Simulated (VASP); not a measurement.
# TlIO3 (R3m) in VASP: a series of runs

TlIO3 is run at these levels: PBEsol, r2SCAN; tasks: single point.

Everything below comes from runs of VASP 6.6.1. Logs are shortened: lines on timing, memory, paths and dates and some standing lists are left out, and cuts for length are marked.

## Step 1: The cell of the first run

Symmetry: R3m, No. 160, trigonal system. Conventional cell: a = 6.258 Å, b = 6.258 Å, c = 7.863 Å, α = 90.00°, β = 90.00°, γ = 120.00°. Within 4.0 Å of Tl (site symmetry 3m) lie 12 O at 2.94 to 3.49 Å and 8 I at 3.83 to 3.96 Å. I (site symmetry 3m) has 3 O at 1.82 Å within 2.4 Å. O (site symmetry m) has 1 I at 1.82 Å within 2.4 Å.

## Step 2: Single point, PBEsol

Contents of INCAR:

```
PREC = Accurate ; ENCUT = 520
EDIFF = 1E-7 ; ISMEAR = 0
SIGMA = 0.01 ; LREAL = False
LASPH = True ; NELM = 60
ALGO = Normal ; ISIF = 2
LWAVE = False ; LCHARG = False
GGA = PS ; NBANDS = 27
```

Contents of KPOINTS:

```
regular mesh
0
Gamma
  4 4 4
```

Contents of POSCAR:

```
TlIO3
1.0
    3.1290862251      1.8065787744      2.6208670418
   -3.1290862251      1.8065787744      2.6208670418
    0.0000000000     -3.6131575487      2.6208670418
Tl I O
1 1 3
Direct
    0.0045146914      0.0045146914      0.0045146914
    0.5012591162      0.5012591162      0.5012591162
    0.9070071773      0.4624595126      0.4624595126
    0.4624595126      0.9070071773      0.4624595126
    0.4624595126      0.4624595126      0.9070071773
```

Potentials or basis: VASP PAW PBE potentials, release 64 (Tl_d, I, O).

The run is started by

```
$ cat potpaw_PBE.64/Tl_d/POTCAR potpaw_PBE.64/I/POTCAR potpaw_PBE.64/O/POTCAR > POTCAR
$ mpirun -np 1 vasp_std > vasp.out
```

OUTCAR:

```text
PREC = Accurate
   ENCUT = 520
   EDIFF = 1E-7
   ISMEAR = 0
   LREAL = False
   LASPH = True
   NELM = 60
   ISIF = 2
   GGA = PS

 ion  position               nearest neighbor table
   1  0.005  0.005  0.005-   3 2.94   4 2.94   5 2.94   2 3.83   2 3.83   2 3.83   2 3.85   2 3.85
                             2 3.85
   2  0.501  0.501  0.501-   5 1.82   4 1.82   3 1.82   5 2.67   4 2.67   3 2.67   1 3.83   1 3.83
                             1 3.83   1 3.85   1 3.85   1 3.85
   3  0.907  0.462  0.462-   2 1.82   2 2.67   1 2.94
   4  0.462  0.907  0.462-   2 1.82   2 2.67   1 2.94
   5  0.462  0.462  0.907-   2 1.82   2 2.67   1 2.94

  LATTYP: Found a trigonal (rhomboedric) cell.
 ALAT       =     4.4636141772
 COS(alpha) =     0.0171397741

  Lattice vectors:

 A1 = (   3.1290862251,   1.8065787744,   2.6208670418)
 A2 = (  -3.1290862251,   1.8065787744,   2.6208670418)
 A3 = (   0.0000000000,  -3.6131575487,   2.6208670418)

Analysis of symmetry for initial positions (statically):
=====================================================================
 Subroutine PRICEL returns:
 Original cell was already a primitive cell.

 Routine SETGRP: Setting up the symmetry group for a
 trigonal (rhombohedral) supercell.

 Subroutine GETGRP returns: Found  6 space group operations
 (whereof  6 operations were pure point group operations)
 out of a pool of 12 trial point group operations.

The static configuration has the point symmetry C_3v.

Analysis of symmetry for dynamics (positions and initial velocities):
=====================================================================
 Subroutine PRICEL returns:
 Original cell was already a primitive cell.

 Routine SETGRP: Setting up the symmetry group for a
 trigonal (rhombohedral) supercell.

 Subroutine GETGRP returns: Found  6 space group operations
 (whereof  6 operations were pure point group operations)
 out of a pool of 12 trial point group operations.

The dynamic configuration has the point symmetry C_3v.

 Subroutine INISYM returns: Found  6 space group operations
 (whereof  6 operations are pure point group operations),
 and found     1 'primitive' translations

----------------------------------------------------------------------------------------

                                     Primitive cell

  volume of cell :      88.8936

  direct lattice vectors                    reciprocal lattice vectors
     3.129086225  1.806578774  2.620867042     0.159791058  0.092255411  0.127184374
    -3.129086225  1.806578774  2.620867042    -0.159791058  0.092255411  0.127184374
     0.000000000 -3.613157549  2.620867042     0.000000000 -0.184510821  0.127184374

  length of vectors
     4.463614177  4.463614177  4.463614177     0.224098434  0.224098434  0.224098434

  position of ions in fractional coordinates (direct lattice)
     0.004514691  0.004514691  0.004514691
     0.501259116  0.501259116  0.501259116
     0.907007177  0.462459513  0.462459513
     0.462459513  0.907007177  0.462459513
     0.462459513  0.462459513  0.907007177

  ion indices of the primitive-cell ions
   primitive index   ion index
                 1           1
                 2           2
                 3           3
                 4           4
                 5           5

----------------------------------------------------------------------------------------

 KPOINTS: regular mesh

Automatic generation of k-mesh.
 Grid dimensions read from file:
 generate k-points for:    4    4    4

 Generating k-lattice:

  Cartesian coordinates                     Fractional coordinates (reciprocal lattice)
     0.039947765  0.023063853  0.031796093     0.250000000  0.000000000  0.000000000
    -0.039947765  0.023063853  0.031796093     0.000000000  0.250000000  0.000000000
     0.000000000 -0.046127705  0.031796093    -0.000000000 -0.000000000  0.250000000

  Length of vectors
     0.056024608  0.056024608  0.056024608

  Shift w.r.t. Gamma in fractional coordinates (k-lattice)
     0.000000000  0.000000000  0.000000000

 Subroutine IBZKPT returns following result:
 ===========================================

 Found     13 irreducible k-points:

 Following reciprocal coordinates:
            Coordinates               Weight
  0.000000  0.000000  0.000000      1.000000
  0.250000  0.000000 -0.000000      6.000000
  0.500000  0.000000 -0.000000      3.000000
  0.250000  0.250000 -0.000000      6.000000
  0.500000  0.250000  0.000000     12.000000
 -0.250000  0.250000  0.000000      6.000000
  0.500000  0.500000 -0.000000      3.000000
  0.250000  0.250000  0.250000      2.000000
  0.500000  0.250000  0.250000      6.000000
 -0.250000  0.250000  0.250000      6.000000
  0.500000  0.500000  0.250000      6.000000
 -0.250000  0.500000  0.250000      6.000000
  0.500000  0.500000  0.500000      1.000000
   k-points           NKPTS =     13   k-points in BZ     NKDIM =     13   number of bands    NBANDS=     27
   number of dos      NEDOS =    301   number of ions     NIONS =      5
   total plane-waves  NPLWV =  46656
   dimension x,y,z NGX =    36 NGY =   36 NGZ =   36
   dimension x,y,z NGXF=    72 NGYF=   72 NGZF=   72
   ions per type =               1   1   3
   NGX,Y,Z   is equivalent  to a cutoff of  13.41, 13.41, 13.41 a.u.
   NGXF,Y,Z  is equivalent  to a cutoff of  26.82, 26.82, 26.82 a.u.
 SYSTEM =  unknown system
   PREC   = accura    normal or accurate (medium, high low for compatibility)
   ISTART =      0    job   : 0-new  1-cont  2-samecut
   ICHARG =      2    charge: 1-file 2-atom 10-const
   ISPIN  =      1    spin polarized calculation?
   LNONCOLLINEAR =      F non collinear calculations
   LSORBIT =      F    spin-orbit coupling
   LASPH  =      T    aspherical Exc in radial PAW
   ENCUT  =  520.0 eV  38.22 Ry    6.18 a.u.   8.30  8.30  8.30*2*pi/ulx,y,z
   NELM   =     60;   NELMIN=  2; NELMDL= -5     # of ELM steps
   EDIFF  = 0.1E-06   stopping-criterion for ELM
   LREAL  =      F    real-space projection
   EDIFFG = 0.1E-05   stopping-criterion for IOM
   NSW    =      0    number of steps for IOM
   IBRION =     -1    ionic relax: 0-MD 1-quasi-New 2-CG
   NFREE  =      0    steps in history (QN), initial steepest desc. (CG)
   ISIF   =      2    stress and relaxation
   ISYM   =      2    0-nonsym 1-usesym 2-fastsym
   POTIM  = 0.5000    time-step for ionic-motion
   TEBEG  =    0.0;   TEEND  =   0.0 temperature during run
   PSTRESS=    0.0 pullay stress
   NELECT =      38.0000    total number of electrons
   NUPDOWN=      -1.0000    fix difference up-down
   EMIN   =  10.00;   EMAX   =-10.00  energy-range for DOS
   EFERMI =   0.00;   METHOD = LEGACY
   ISMEAR =     0;   SIGMA  =   0.01  broadening in eV -4-tet -1-fermi 0-gaus
   EFERMI_NEDOS =   21; number of points for ismear=-14 and -15
   IALGO  =     38    algorithm
   IMIX   =      4    mixing-type and parameters
     AMIX     =   0.40;   BMIX     =  1.00
     AMIX_MAG =   1.60;   BMIX_MAG =  1.00
  volume/ion in A,a.u.               =      17.78       119.98
  Fermi-wavevector in a.u.,A,eV,Ry     =   1.233235  2.330476 20.692670  1.520868
  Thomas-Fermi vector in A             =   2.367973
   LORBIT       =      0    0 simple, 1 ext, 2 COOP (PROOUT), +10 PAW based schemes
   GGA     = PS    functional components
   LHFCALC =     F    Hartree Fock is set to
   AEXX    =    0.0000 exact exchange contribution
   IVDW    =     0    specifies the selected vdW correction
   LEPSILON=     F    determine dielectric tensor
   LRPA    =     F    only Hartree local field effects (RPA)
 non-spin polarized calculation
 Gauss-broadening in eV      SIGMA  =   0.01
  energy-cutoff  :      520.00
  volume of cell :       88.89
 maximum number of plane-waves:      2427
 NGX is ok and might be reduce to    36
   NGX = 17   NGY = 17   NGZ = 17

 number of electron      37.9999998 magnetization

 Free energy of the ion-electron system (eV)
  ---------------------------------------------------
  ext. energy  EPLUGINS =         0.00000000
  ---------------------------------------------------
  free energy    TOTEN  =       -22.83814628 eV

  energy without entropy =      -22.83814628  energy(sigma->0) =      -22.83814628

 E-fermi :   3.3822     XC(G=0):  -9.9222

 val. band max:        3.2749822653   @ k =   0.5000   0.5000   0.5000
 cond. band min:       5.8618426335   @ k =   0.5000   0.5000   0.5000
 fundamental gap:      2.5868603682
 Fermi energy:         3.3821735213

 k-point     1 :       0.0000    0.0000    0.0000
  band No.  band energies     occupation
      1     -16.9457      2.00000
      2     -13.8013      2.00000
      3     -13.8013      2.00000
      4      -5.9683      2.00000
      5      -5.7114      2.00000
      6      -5.7114      2.00000
[... 19 lines left out ...]
     26      13.1057      0.00000
     27      13.1057      0.00000

 k-point     2 :       0.2500    0.0000   -0.0000
  band No.  band energies     occupation
      1     -16.8511      2.00000
      2     -13.9500      2.00000
      3     -13.7972      2.00000
      4      -6.5110      2.00000
      5      -5.7202      2.00000
      6      -5.6953      2.00000
[... 19 lines left out ...]
     26      13.3228      0.00000
     27      13.4007      0.00000

 k-point     3 :       0.5000    0.0000   -0.0000
  band No.  band energies     occupation
      1     -16.7462      2.00000
      2     -14.1108      2.00000
      3     -13.7933      2.00000
      4      -6.8650      2.00000
      5      -5.7200      2.00000
      6      -5.7191      2.00000
[... 264 lines left out ...]
      1     -16.5654      2.00000
      2     -14.1208      2.00000
      3     -13.9948      2.00000
      4      -7.8672      2.00000
      5      -5.7097      2.00000
      6      -5.6783      2.00000
[... 19 lines left out ...]
     26      14.4926      0.00000
     27      15.3702      0.00000

 k-point    13 :       0.5000    0.5000    0.5000
  band No.  band energies     occupation
      1     -16.3719      2.00000
      2     -14.1529      2.00000
      3     -14.1529      2.00000
      4      -8.6551      2.00000
      5      -5.6602      2.00000
      6      -5.6602      2.00000
[... 19 lines left out ...]
     26      16.1112      0.00000
     27      16.5296      0.00000

------------------------ aborting loop because EDIFF is reached ----------------------------------------

  FORCE on cell =-STRESS in cart. coord.  units (eV):
  Direction    XX          YY          ZZ          XY          YZ          ZX
  --------------------------------------------------------------------------------------
  -------------------------------------------------------------------------------------
  Total        0.6909936      0.6909936      0.4091073      0.0000000      0.0000000      0.0000000
  in kB       12.4541460     12.4541460      7.3735583      0.0000000      0.0000000      0.0000000
  external PRESSURE =      10.7606168 kB  Pullay stress =       0.0000000 kB

 VOLUME and BASIS-vectors are now :
 -----------------------------------------------------------------------------
  energy-cutoff  :      520.00
  volume of cell :       88.89
      direct lattice vectors                 reciprocal lattice vectors
     3.129086225  1.806578774  2.620867042     0.159791058  0.092255411  0.127184374
    -3.129086225  1.806578774  2.620867042    -0.159791058  0.092255411  0.127184374
     0.000000000 -3.613157549  2.620867042     0.000000000 -0.184510821  0.127184374

 POSITION                                       TOTAL-FORCE (eV/Angst)
 -----------------------------------------------------------------------------------
      0.00000      0.00000      0.03550         0.000000      0.000000      0.028323
      0.00000      0.00000      3.94120         0.000000     -0.000000     -0.648712
      1.39103      0.80311      4.80124         0.336568      0.194318      0.206796
     -1.39103      0.80311      4.80124        -0.336568      0.194318      0.206796
      0.00000     -1.60622      4.80124         0.000000     -0.388636      0.206796
 -----------------------------------------------------------------------------------
    total drift:                                0.000000      0.000000      0.000637

  FREE ENERGIE OF THE ION-ELECTRON SYSTEM (eV)
  ---------------------------------------------------
  free  energy   TOTEN  =       -22.8381462769 eV

  energy  without entropy=      -22.8381462769  energy(sigma->0) =      -22.83814628
```

It took 68 s on 1 thread of Intel Xeon 8259CL, shared host; peak memory 0.22 GiB.

What came out:

```yaml
Free_energy: -22.8381 eV
Pressure: 1.1 GPa
Largest_force: 0.649 eV/Å
Band_gap_on_the_k_mesh: 2.59 eV
```

Forces in eV/Å, atoms in the order of the input:
```
Tl   0.000  0.000  0.028
I    0.000  0.000 -0.649
O    0.337  0.194  0.207
O   -0.337  0.194  0.207
O    0.000 -0.389  0.207
```

Caveat: the PAW data sets were made with another functional, which shifts forces and pressure a little; spin-orbit coupling is left out, which moves the levels of the heavy elements. A k mesh can miss the band edges.

## Step 3: Single point, r2SCAN

POSCAR is that of step 2.

Contents of INCAR.step1:

```
  ALGO = Normal
  EDIFF = 1E-4
  ENCUT = 520
  GGA = PE
  ISMEAR = 0
  LASPH = T
  LCHARG = F
  LREAL = F
  LWAVE = T
  NBANDS = 27
  NELM = 80
  PREC = Accurate
  SIGMA = 0.01
```

Contents of INCAR.step2:

```
  ALGO = Normal
  EDIFF = 1E-6
  ENCUT = 520
  ISIF = 2
  ISMEAR = 0
  ISTART = 1
  LASPH = T
  LCHARG = F
  LMIXTAU = T
  LREAL = F
  LWAVE = F
  METAGGA = R2SCAN
  NBANDS = 27
  NELM = 80
  PREC = Accurate
  SIGMA = 0.01
```

Contents of KPOINTS:

```
k-points
0
Gamma
  4 4 4
```

Potentials or basis: VASP PAW PBE potentials, release 64 (Tl_d, I, O).

The run is started by

```
$ cat potpaw_PBE.64/Tl_d/POTCAR potpaw_PBE.64/I/POTCAR potpaw_PBE.64/O/POTCAR > POTCAR
$ cp INCAR.step1 INCAR
$ mpirun -np 1 vasp_std > vasp.out
$ cp INCAR.step2 INCAR
$ mpirun -np 1 vasp_std > vasp.out
```

Wall time 3.8 min (1 thread of Intel Xeon 8259CL, shared host); peak memory 0.23 GiB.

Results (log left out):

```yaml
Free_energy: -98.6306 eV
Pressure: 0.8 GPa
Largest_force: 0.114 eV/Å
Band_gap_on_the_k_mesh: 2.94 eV
```

Forces in eV/Å, atoms in the order of the input:
```
Tl   0.000  0.000  0.001
I    0.000  0.000  0.095
O   -0.095 -0.055 -0.032
O    0.095 -0.055 -0.032
O    0.000  0.110 -0.032
```

Stress tensor (GPa, compression positive):
```
0.73 0.00 0.00
0.00 0.73 0.00
0.00 0.00 0.93
```

Levels at points of the mesh, in eV from the valence-band top:
```tsv
k point	band 17	band 18	band 19	band 20	band 21	band 22
(0.00, 0.00, 0.00)	-1.66	-1.57	-1.33	7.09	7.31	7.31
(0.50, 0.00, 0.00)	-1.31	-1.26	-0.22	4.40	4.68	6.85
(0.50, 0.50, 0.00)	-0.90	-0.88	-0.24	3.67	4.35	5.96
(0.50, 0.50, 0.50)	-1.11	-0.78	0.00	2.94	2.94	4.25
```

Caveat: the PAW data sets were made with another functional, which shifts forces and pressure a little; spin-orbit coupling is left out, which moves the levels of the heavy elements. A k mesh can miss the band edges.
